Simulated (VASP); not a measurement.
# TeAs (Fm-3m) in VASP: single point with r2SCAN

Aim: the single point of TeAs with r2SCAN.

Everything below comes from runs of VASP 6.6.1. Logs are shortened: lines on timing, memory, paths and dates and some standing lists are left out, and cuts for length are marked.

## Step 1: Starting point

Symmetry: Fm-3m, No. 225, cubic system. Conventional cell: a = 5.904 Å, b = 5.904 Å, c = 5.904 Å, α = 90.00°, β = 90.00°, γ = 90.00°. Te (site symmetry m-3m) is surrounded by 6 As at 2.95 Å. As (site symmetry m-3m) has 6 Te at 2.95 Å as nearest neighbours.

The cell comes from a database or a generator and needn't be the stable form of this composition.

## Step 2: Single point, r2SCAN

POSCAR

```
TeAs
1.0
    0.0000000000      2.9521827030      2.9521827030
    2.9521827030      0.0000000000      2.9521827030
    2.9521827030      2.9521827030      0.0000000000
Te As
1 1
Direct
    0.5000000000      0.5000000000      0.5000000000
    0.0000000000      0.0000000000      0.0000000000
```

INCAR.step1

```
PREC     = Accurate       # precision mode
ENCUT    = 520            # plane-wave cutoff, eV
ISMEAR   = 0              # smearing method
SIGMA    = 0.1            # smearing width, eV
LREAL    = F              # projectors in reciprocal space
LASPH    = T              # aspherical terms in the spheres
NELM     = 100            # most SCF steps
NBANDS   = 12             # bands
GGA      = PE             # functional
ALGO     = Normal         # electronic algorithm
EDIFF    = 1E-4           # SCF threshold, eV
LWAVE    = T              # write WAVECAR
LCHARG   = F              # write CHGCAR
```

INCAR.step2

```
PREC     = Accurate       # precision mode
ENCUT    = 520            # plane-wave cutoff, eV
EDIFF    = 1E-6           # SCF threshold, eV
ISMEAR   = 0              # smearing method
SIGMA    = 0.1            # smearing width, eV
LREAL    = F              # projectors in reciprocal space
LASPH    = T              # aspherical terms in the spheres
NELM     = 100            # most SCF steps
ALGO     = Normal         # electronic algorithm
ISIF     = 2              # what is computed and relaxed
LWAVE    = F              # write WAVECAR
LCHARG   = F              # write CHGCAR
METAGGA  = R2SCAN         # meta-GGA
LMIXTAU  = T            
NBANDS   = 12             # bands
ISTART   = 1
```

KPOINTS

```
Automatic mesh
0
Gamma
  12 12 12
```

Potentials or basis: VASP PAW PBE potentials, release 64 (Te, As).

Launch:

```console
$ cat potpaw_PBE.64/Te/POTCAR potpaw_PBE.64/As/POTCAR > POTCAR
$ cp INCAR.step1 INCAR
$ mpirun -np 1 vasp_std > vasp.out
$ cp INCAR.step2 INCAR
$ mpirun -np 1 vasp_std > vasp.out
```

OUTCAR:

```text
PREC = Accurate
   ENCUT = 520
   EDIFF = 1E-6
   ISMEAR = 0
   LREAL = F
   LASPH = T
   NELM = 100
   ISIF = 2
   METAGGA = R2SCAN
   ISTART = 1

 ion  position               nearest neighbor table
   1  0.500  0.500  0.500-   2 2.95   2 2.95   2 2.95   2 2.95   2 2.95   2 2.95
   2  0.000  0.000  0.000-   1 2.95   1 2.95   1 2.95   1 2.95   1 2.95   1 2.95

  LATTYP: Found a face centered cubic cell.
 ALAT       =     5.9043654060

  Lattice vectors:

 A1 = (   0.0000000000,   2.9521827030,   2.9521827030)
 A2 = (   2.9521827030,   0.0000000000,   2.9521827030)
 A3 = (   2.9521827030,   2.9521827030,   0.0000000000)

Analysis of symmetry for initial positions (statically):
=====================================================================
 Subroutine PRICEL returns:
 Original cell was already a primitive cell.

 Routine SETGRP: Setting up the symmetry group for a
 face centered cubic supercell.

 Subroutine GETGRP returns: Found 48 space group operations
 (whereof 48 operations were pure point group operations)
 out of a pool of 48 trial point group operations.

The static configuration has the point symmetry O_h .

Analysis of symmetry for dynamics (positions and initial velocities):
=====================================================================
 Subroutine PRICEL returns:
 Original cell was already a primitive cell.

 Routine SETGRP: Setting up the symmetry group for a
 face centered cubic supercell.

 Subroutine GETGRP returns: Found 48 space group operations
 (whereof 48 operations were pure point group operations)
 out of a pool of 48 trial point group operations.

The dynamic configuration has the point symmetry O_h .

 Subroutine INISYM returns: Found 48 space group operations
 (whereof 48 operations are pure point group operations),
 and found     1 'primitive' translations

----------------------------------------------------------------------------------------

                                     Primitive cell

  volume of cell :      51.4588

  direct lattice vectors                    reciprocal lattice vectors
     0.000000000  2.952182703  2.952182703    -0.169366211  0.169366211  0.169366211
     2.952182703  0.000000000  2.952182703     0.169366211 -0.169366211  0.169366211
     2.952182703  2.952182703  0.000000000     0.169366211  0.169366211 -0.169366211

  length of vectors
     4.175016817  4.175016817  4.175016817     0.293350883  0.293350883  0.293350883

  position of ions in fractional coordinates (direct lattice)
     0.500000000  0.500000000  0.500000000
     0.000000000  0.000000000  0.000000000

  ion indices of the primitive-cell ions
   primitive index   ion index
                 1           1
                 2           2

----------------------------------------------------------------------------------------

 KPOINTS: Automatic mesh

Automatic generation of k-mesh.
 Grid dimensions read from file:
 generate k-points for:   12   12   12

 Generating k-lattice:

  Cartesian coordinates                     Fractional coordinates (reciprocal lattice)
    -0.014113851  0.014113851  0.014113851     0.083333333  0.000000000  0.000000000
     0.014113851 -0.014113851  0.014113851     0.000000000  0.083333333  0.000000000
     0.014113851  0.014113851 -0.014113851     0.000000000  0.000000000  0.083333333

  Length of vectors
     0.024445907  0.024445907  0.024445907

  Shift w.r.t. Gamma in fractional coordinates (k-lattice)
     0.000000000  0.000000000  0.000000000

 Subroutine IBZKPT returns following result:
 ===========================================

 Found     72 irreducible k-points:

 Following reciprocal coordinates:
            Coordinates               Weight
  0.000000  0.000000  0.000000      1.000000
  0.083333  0.000000  0.000000      8.000000
  0.166667  0.000000  0.000000      8.000000
  0.250000  0.000000  0.000000      8.000000
  0.333333  0.000000  0.000000      8.000000
  0.416667  0.000000  0.000000      8.000000
[... 16 lines left out ...]
  0.500000  0.166667  0.000000     24.000000
 -0.416667  0.166667  0.000000     24.000000
 [... further k-points ...]
   k-points           NKPTS =     72   k-points in BZ     NKDIM =     72   number of bands    NBANDS=     12
   number of dos      NEDOS =    301   number of ions     NIONS =      2
   total plane-waves  NPLWV =  32768
   dimension x,y,z NGX =    32 NGY =   32 NGZ =   32
   dimension x,y,z NGXF=    64 NGYF=   64 NGZF=   64
   ions per type =               1   1
   NGX,Y,Z   is equivalent  to a cutoff of  12.74, 12.74, 12.74 a.u.
   NGXF,Y,Z  is equivalent  to a cutoff of  25.48, 25.48, 25.48 a.u.
 SYSTEM =  unknown system
   PREC   = accura    normal or accurate (medium, high low for compatibility)
   ISTART =      1    job   : 0-new  1-cont  2-samecut
   ICHARG =      0    charge: 1-file 2-atom 10-const
   ISPIN  =      1    spin polarized calculation?
   LNONCOLLINEAR =      F non collinear calculations
   LSORBIT =      F    spin-orbit coupling
   LASPH  =      T    aspherical Exc in radial PAW
   ENCUT  =  520.0 eV  38.22 Ry    6.18 a.u.   7.76  7.76  7.76*2*pi/ulx,y,z
   NELM   =    100;   NELMIN=  2; NELMDL=  0     # of ELM steps
   EDIFF  = 0.1E-05   stopping-criterion for ELM
   LREAL  =      F    real-space projection
   EDIFFG = 0.1E-04   stopping-criterion for IOM
   NSW    =      0    number of steps for IOM
   IBRION =     -1    ionic relax: 0-MD 1-quasi-New 2-CG
   NFREE  =      0    steps in history (QN), initial steepest desc. (CG)
   ISIF   =      2    stress and relaxation
   ISYM   =      2    0-nonsym 1-usesym 2-fastsym
   POTIM  = 0.5000    time-step for ionic-motion
   TEBEG  =    0.0;   TEEND  =   0.0 temperature during run
   PSTRESS=    0.0 pullay stress
   NELECT =      11.0000    total number of electrons
   NUPDOWN=      -1.0000    fix difference up-down
   EMIN   =  10.00;   EMAX   =-10.00  energy-range for DOS
   EFERMI =   0.00;   METHOD = LEGACY
   ISMEAR =     0;   SIGMA  =   0.10  broadening in eV -4-tet -1-fermi 0-gaus
   EFERMI_NEDOS =   21; number of points for ismear=-14 and -15
   IALGO  =     38    algorithm
   IMIX   =      4    mixing-type and parameters
     AMIX     =   0.40;   BMIX     =  1.00
     AMIX_MAG =   1.60;   BMIX_MAG =  1.00
  volume/ion in A,a.u.               =      25.73       173.63
  Fermi-wavevector in a.u.,A,eV,Ry     =   0.978857  1.849771 13.036567  0.958161
  Thomas-Fermi vector in A             =   2.109665
   LORBIT       =      0    0 simple, 1 ext, 2 COOP (PROOUT), +10 PAW based schemes
   METAGGA = R2SCAN    functional components
   LHFCALC =     F    Hartree Fock is set to
   AEXX    =    0.0000 exact exchange contribution
   IVDW    =     0    specifies the selected vdW correction
   LEPSILON=     F    determine dielectric tensor
   LRPA    =     F    only Hartree local field effects (RPA)
 non-spin polarized calculation
 Gauss-broadening in eV      SIGMA  =   0.10
  energy-cutoff  :      520.00
  volume of cell :       51.46
 maximum number of plane-waves:      1411
   NGX = 15   NGY = 15   NGZ = 15

 number of electron      11.0000000 magnetization

 Free energy of the ion-electron system (eV)
  ---------------------------------------------------
  ext. energy  EPLUGINS =         0.00000000
  ---------------------------------------------------
  free energy    TOTEN  =       -39.82997608 eV

  energy without entropy =      -39.82467099  energy(sigma->0) =      -39.82732354

 E-fermi :   6.4690     XC(G=0): -10.3251

 val. band max:        6.4618111458   @ k =  -0.4167   0.1667   0.0000
 cond. band min:       6.4856152604   @ k =   0.5000   0.0833   0.0000
 fundamental gap:      0.0238041146
 Fermi energy:         6.4689879172

 k-point     1 :       0.0000    0.0000    0.0000
  band No.  band energies     occupation
      1      -8.5029      2.00000
      2      -0.5691      2.00000
      3       3.6376      2.00000
      4       3.6376      2.00000
      5       3.6376      2.00000
      6       8.9583      0.00000
      7       8.9583      0.00000
      8       8.9583      0.00000
      9      11.8110      0.00000
     10      11.8110      0.00000
     11      11.8110      0.00000
     12      13.8254      0.00000

 k-point     2 :       0.0833    0.0000    0.0000
  band No.  band energies     occupation
      1      -8.4215      2.00000
      2      -0.8807      2.00000
      3       3.6573      2.00000
      4       3.6573      2.00000
      5       3.8102      2.00000
      6       8.6121      0.00000
      7       8.6121      0.00000
      8       8.7187      0.00000
      9      11.7654      0.00000
     10      11.9720      0.00000
     11      11.9720      0.00000
     12      14.3187      0.00000

 k-point     3 :       0.1667    0.0000    0.0000
  band No.  band energies     occupation
      1      -8.1784      2.00000
      2      -1.6537      2.00000
      3       3.7235      2.00000
      4       3.7235      2.00000
      5       4.1805      2.00000
      6       7.8443      0.00000
      7       7.8443      0.00000
      8       8.1471      0.00000
      9      11.8459      0.00000
     10      12.4464      0.00000
     11      12.4464      0.00000
     12      15.5254      0.00000
[... 286 lines left out ...]
 k-point    23 :       0.5000    0.1667    0.0000
  band No.  band energies     occupation
      1      -6.1081      2.00000
      2      -4.8321      2.00000
      3       2.3195      2.00000
      4       3.1399      2.00000
      5       3.5311      2.00000
      6       7.1200      0.00000
      7       7.6547      0.00000
      8       8.4578      0.00000
      9      12.6154      0.00000
     10      15.8017      0.00000
     11      16.9145      0.00000
     12      17.3084      0.00000

 k-point    24 :      -0.4167    0.1667    0.0000
  band No.  band energies     occupation
      1      -5.8553      2.00000
      2      -5.1400      2.00000
      3       1.9776      2.00000
      4       3.5560      2.00000
      5       3.9781      2.00000
      6       6.4618      1.08084
      7       7.1559      0.00000
      8       8.9499      0.00000
      9      13.9866      0.00000
     10      14.4086      0.00000
     11      15.4610      0.00000
     12      18.3326      0.00000

 [... further k-points ...]
[... 5 lines left out ...]
  --------------------------------------------------------------------------------------
  -------------------------------------------------------------------------------------
  Total       -0.0269915     -0.0269915     -0.0269915      0.0000000      0.0000000      0.0000000
  in kB       -0.8403846     -0.8403846     -0.8403846      0.0000000      0.0000000      0.0000000
  external PRESSURE =      -0.8403846 kB  Pullay stress =       0.0000000 kB

 VOLUME and BASIS-vectors are now :
 -----------------------------------------------------------------------------
  energy-cutoff  :      520.00
  volume of cell :       51.46
      direct lattice vectors                 reciprocal lattice vectors
     0.000000000  2.952182703  2.952182703    -0.169366211  0.169366211  0.169366211
     2.952182703  0.000000000  2.952182703     0.169366211 -0.169366211  0.169366211
     2.952182703  2.952182703  0.000000000     0.169366211  0.169366211 -0.169366211

 POSITION                                       TOTAL-FORCE (eV/Angst)
 -----------------------------------------------------------------------------------
      2.95218      2.95218      2.95218         0.000000     -0.000000     -0.000000
      0.00000      0.00000      0.00000        -0.000000      0.000000      0.000000
 -----------------------------------------------------------------------------------
    total drift:                                0.000000     -0.000000     -0.000000

  FREE ENERGIE OF THE ION-ELECTRON SYSTEM (eV)
  ---------------------------------------------------
  free  energy   TOTEN  =       -39.8299760803 eV

  energy  without entropy=      -39.8246709930  energy(sigma->0) =      -39.82732354
```

Wall time 80 s (1 thread of Intel Xeon Platinum 8488C (Sapphire Rapids), shared host); peak memory 0.21 GiB.

What came out:

- Free energy: -39.8300 eV
- Pressure: -0.1 GPa
- Band gap on the k mesh: none (metal or under the smearing width)

Levels at points of the mesh, in eV from the Fermi level:
```csv
k point,band 3,band 4,band 5,band 6,band 7,band 8
"(0.00, 0.00, 0.00)",-2.83,-2.83,-2.83,2.49,2.49,2.49
"(0.50, 0.00, 0.00)",-1.83,-1.83,-1.35,-1.35,-1.18,-0.37
"(0.50, 0.50, 0.00)",-6.84,-4.76,-4.76,2.48,4.37,4.37
```

Caveat: the PAW data sets were made with another functional, which shifts forces and pressure a little. Spin-orbit coupling is left out, which matters for the levels of Te.
